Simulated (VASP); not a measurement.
**Shielding tensors and field gradients of TlF**

Aim: NMR shielding tensors and field gradients of TlF. The cell has space group Fmmm. The start is a cell from a database of measured crystal structures.

Program: VASP 6.6.1. Level of theory: LDA; plane waves and PAW (Tl_d, F), in the first sound run; inputs show where later runs differ. Results are calculated unless marked as measured.

The database entry behind the starting cell is an old determination (1935), so it need not match the best structure at ambient conditions.

## (1) The structure

It takes space group Fmmm (No. 69, orthorhombic). Conventional cell: a = 5.180 Å, b = 5.495 Å, c = 6.080 Å, α = 90.00°, β = 90.00°, γ = 90.00°. Nearest to Tl lie 2 F at 2.59 Å. Nearest to F lie 2 Tl at 2.59 Å. Farther neighbours and most contacts between anions are not listed.

Structure file:

```xyz
2
Lattice="0.0000 2.7475 3.0400 2.5900 0.0000 3.0400 2.5900 2.7475 0.0000" Properties=species:S:1:pos:R:3 pbc="T T T"
Tl    0.0000    0.0000    0.0000
F     2.5900    2.7475    3.0400
```

## (2) Ground state

A ground-state run shows first whether the cell has a gap, which the next steps need; its size sets how fine their mesh has to be.

File INCAR:

```
SYSTEM = TlF
PREC = Accurate
ENCUT = 520
EDIFF = 1E-07
NELM = 100
ISMEAR = 0
SIGMA = 0.01
LREAL = .FALSE.
ALGO = Normal
GGA = CA
NBANDS = 16
LORBIT = 11
LWAVE = .FALSE.
LCHARG = .FALSE.
KPAR = 8
```

File POSCAR:

```
TlF
1.0
    0.0000000000      2.7475000000      3.0400000000
    2.5900000000      0.0000000000      3.0400000000
    2.5900000000      2.7475000000      0.0000000000
Tl F
1 1
Direct
    0.0000000000      0.0000000000      0.0000000000
    0.5000000000      0.5000000000      0.5000000000
```

File KPOINTS:

```
Automatic mesh
0
Gamma
6 6 6
0 0 0
```

Potentials, in the order of the species: Tl_d and F (PBE family, release 64).

Run with:

```bash
> mpirun -np 8 vasp_std
```

The program printed:

```text
[banner, memory and clock lines left out]
running    8 mpi-ranks, on    1 nodes
 distrk:  each k-point on    1 cores,    8 groups
 distr:  one band on    1 cores,    1 groups

 POSCAR found type information on POSCAR TlF
 POSCAR found :  2 types and       2 ions
|                                                                             |
|           W    W    AA    RRRRR   N    N  II  N    N   GGGG   !!!           |
|           W    W   A  A   R    R  NN   N  II  NN   N  G    G  !!!           |
|           W    W  A    A  R    R  N N  N  II  N N  N  G       !!!           |
|           W WW W  AAAAAA  RRRRR   N  N N  II  N  N N  G  GGG   !            |
|           WW  WW  A    A  R   R   N   NN  II  N   NN  G    G                |
|           W    W  A    A  R    R  N    N  II  N    N   GGGG   !!!           |
|                                                                             |
|     For optimal performance we recommend to set                             |
|       NCORE = 2 up to number-of-cores-per-socket                            |
|     NCORE specifies how many cores store one orbital (NPAR=cpu/NCORE).      |
|     This setting can greatly improve the performance of VASP for DFT.       |
|     The default, NCORE=1 might be grossly inefficient on modern             |
|     multi-core architectures or massively parallel machines. Do your        |
|     Unfortunately you need to use the default for GW and RPA                |
|     calculations (for HF NCORE is supported but not extensively tested      |
|     yet).                                                                   |
|                                                                             |

|                                                                             |
|               ----> ADVICE to this user running VASP <----                  |
|                                                                             |
|     You enforced a specific xc type in the INCAR file but a different       |
|     [... a line on the potential file left out ...]
|     I HOPE YOU KNOW WHAT YOU ARE DOING!                                     |
|                                                                             |

 LDA part: xc-table for (Slater(with rela. corr.)+CA(PZ))
 , standard interpolation
 POSCAR, INCAR and KPOINTS ok, starting setup
 FFT: planning ... GRIDC
 FFT: planning ... GRID_SOFT
 FFT: planning ... GRID
 WAVECAR not read
 entering main loop
       N       E                     dE             d eps       ncg     rms          rms(c)
DAV:   1     0.957333448798E+02    0.95733E+02   -0.11019E+04  1536   0.115E+03
DAV:   2    -0.695997581826E+01   -0.10269E+03   -0.10005E+03  1776   0.263E+02
DAV:   3    -0.952303440922E+01   -0.25631E+01   -0.25597E+01  1816   0.403E+01
DAV:   4    -0.953421598750E+01   -0.11182E-01   -0.11181E-01  1928   0.291E+00
DAV:   5    -0.953431081183E+01   -0.94824E-04   -0.94824E-04  1864   0.266E-01    0.547E+00
DAV:   6    -0.850533650810E+01    0.10290E+01   -0.42041E+00  1480   0.192E+01    0.326E+00
DAV:   7    -0.846267773752E+01    0.42659E-01   -0.36595E-01  1576   0.425E+00    0.160E+00
DAV:   8    -0.843020736036E+01    0.32470E-01   -0.75606E-02  1640   0.232E+00    0.265E-01
DAV:   9    -0.842973715846E+01    0.47020E-03   -0.63262E-03  1832   0.498E-01    0.938E-02
DAV:  10    -0.842984322026E+01   -0.10606E-03   -0.88674E-04  1696   0.241E-01    0.398E-02
DAV:  11    -0.842982243540E+01    0.20785E-04   -0.43810E-04  1648   0.157E-01    0.247E-02
DAV:  12    -0.842980302948E+01    0.19406E-04   -0.10595E-04  1648   0.703E-02    0.587E-03
DAV:  13    -0.842980224789E+01    0.78159E-06   -0.90794E-06  1752   0.207E-02    0.114E-03
DAV:  14    -0.842980229729E+01   -0.49397E-07   -0.43913E-07  1840   0.425E-03
   1 F= -.84298023E+01 E0= -.84298023E+01  d E =-.270751E-74
```

It took 3.4 s on 8 MPI ranks of Intel Xeon 6975P-C (Granite Rapids), shared host; peak memory 1.3 GiB.

Lines that name or quote the potential files are left out of all logs, and their timing lines are given in words.

Parts of OUTCAR (step 2):

```text
ion  position               nearest neighbor table
   1  0.000  0.000  0.000-   2 2.59   2 2.59   2 2.75   2 2.75
   2  0.500  0.500  0.500-   1 2.59   1 2.59   1 2.75   1 2.75

  LATTYP: Found a face centered orthorhombic cell.
 ALAT       =     5.1800000000
 B/A-ratio  =     1.0608108108
 C/A-ratio  =     1.1737451737

 Subroutine GETGRP returns: Found  8 space group operations
 (whereof  8 operations were pure point group operations)

The static configuration has the point symmetry D_2h.

 Found     46 irreducible k-points:

   k-points           NKPTS =     46   k-points in BZ     NKDIM =     46   number of bands    NBANDS=     16

   dimension x,y,z NGX =    30 NGY =   30 NGZ =   28
   dimension x,y,z NGXF=    60 NGYF=   60 NGZF=   56

   ENCUT  =  520.0 eV  38.22 Ry    6.18 a.u.   7.62  7.43  7.02*2*pi/ulx,y,z

   NELECT =      20.0000    total number of electrons

 k-points in reciprocal lattice and weights: Automatic mesh
   0.00000000  0.00000000  0.00000000       0.005
   0.16666667  0.00000000  0.00000000       0.037
   0.33333333  0.00000000 -0.00000000       0.037
   0.50000000  0.00000000 -0.00000000       0.019
   0.16666667  0.16666667  0.00000000       0.009
   0.33333333  0.16666667 -0.00000000       0.037
   0.50000000  0.16666667 -0.00000000       0.037
  -0.33333333  0.16666667  0.00000000       0.037
  -0.16666667  0.16666667 -0.00000000       0.019
[...]
-0.16666667  0.33333333  0.50000000       0.009
   0.00000000  0.50000000  0.50000000       0.005

 average (electrostatic) potential at core
       1 -85.2394       2 -75.1163

 E-fermi :   2.2721

 k-point     1 :       0.0000    0.0000    0.0000
  band No.  band energies     occupation
    ...
      6      -7.1105      2.00000
      7      -2.9253      2.00000
      8      -0.8951      2.00000
      9      -0.6732      2.00000
     10      -0.4833      2.00000
     11      10.7162      0.00000
     12      11.9867      0.00000
     13      12.8170      0.00000
     14      14.1612      0.00000
     15      14.9356      0.00000
    ...

 k-point     2 :       0.1667    0.0000    0.0000
  band No.  band energies     occupation
    ...
      6      -7.1621      2.00000
      7      -3.1053      2.00000
      8      -0.6637      2.00000
      9      -0.5162      2.00000
     10      -0.1664      2.00000
     11       8.7950      0.00000
     12      10.4863      0.00000
     13      11.7686      0.00000
     14      13.2798      0.00000
     15      15.8106      0.00000
    ...

 k-point     3 :       0.3333    0.0000   -0.0000
  band No.  band energies     occupation
    ...
      6      -7.1639      2.00000
      7      -3.2449      2.00000
      8      -0.4491      2.00000
      9      -0.4102      2.00000
     10       1.0269      2.00000
     11       5.7067      0.00000
     12       9.0850      0.00000
     13      10.6509      0.00000
     14      12.9742      0.00000
     15      16.3909      0.00000
    ...

  Total        0.2271008     -0.6677834     -1.1847198     -0.0000000      0.0000000      0.0000000
  in kB        8.4098487    -24.7289204    -43.8717742     -0.0000000      0.0000000      0.0000000
  external PRESSURE =     -20.0636153 kB  Pullay stress =       0.0000000 kB

  energy-cutoff  :      520.00
  volume of cell :       43.27
      direct lattice vectors                 reciprocal lattice vectors
     0.000000000  2.747500000  3.040000000    -0.193050193  0.181983621  0.164473684
     2.590000000  0.000000000  3.040000000     0.193050193 -0.181983621  0.164473684
     2.590000000  2.747500000  0.000000000     0.193050193  0.181983621 -0.164473684

 POSITION                                       TOTAL-FORCE (eV/Angst)
 -----------------------------------------------------------------------------------
      0.00000      0.00000      0.00000        -0.000000      0.000000     -0.000000
      2.59000      2.74750      3.04000         0.000000      0.000000      0.000000
 -----------------------------------------------------------------------------------
    total drift:                                0.000000      0.000000      0.000000

  FREE ENERGIE OF THE ION-ELECTRON SYSTEM (eV)
  ---------------------------------------------------
  free  energy   TOTEN  =        -8.4298022973 eV

  energy  without entropy=       -8.4298022973  energy(sigma->0) =       -8.42980230

 total charge
# of ion       s       p       d       tot
------------------------------------------
    1        1.291   0.129   9.679  11.099
    2        1.736   4.267   0.000   6.003
--------------------------------------------------
tot          3.027   4.396   9.679  17.102

[... 3 further parts left out ...]
```

The gap is read on the k-mesh alone, so it is an upper bound where the band edges lie off the mesh. The PAW data sets were made with PBE, though LDA sets exist; this is a small mismatch.

Numbers from this step:

```yaml
free_energy_toten: -8.430 eV
fermi_energy: 2.272 eV
pressure: -2.006 GPa
gap_on_the_k_mesh: 1.751 eV
least_direct_gap_on_the_k_mesh: 1.751 eV
```

The cell has a gap of 1.75 eV on this mesh and a pressure of -2.0 GPa, which holds the misfit of the given cell and coordinates with this functional, and any error of cutoff, mesh and data sets. Spin-orbit coupling is left out, which can shift or reorder these edges.

(Part 1 of 2 ends here.)

[Lines on the potential files, build, host, timing and source positions are cut from VASP's logs without a mark.]

[Logs are printed without paths, hosts, clocks, repeated set-up lines and the standing remarks that a program may print on its own settings, such as how far it seeks lower states.]

[Hosts, paths, dates, database ids (printed as entryN), source tags and the programs' standing remarks are cut or masked in the printed files.]
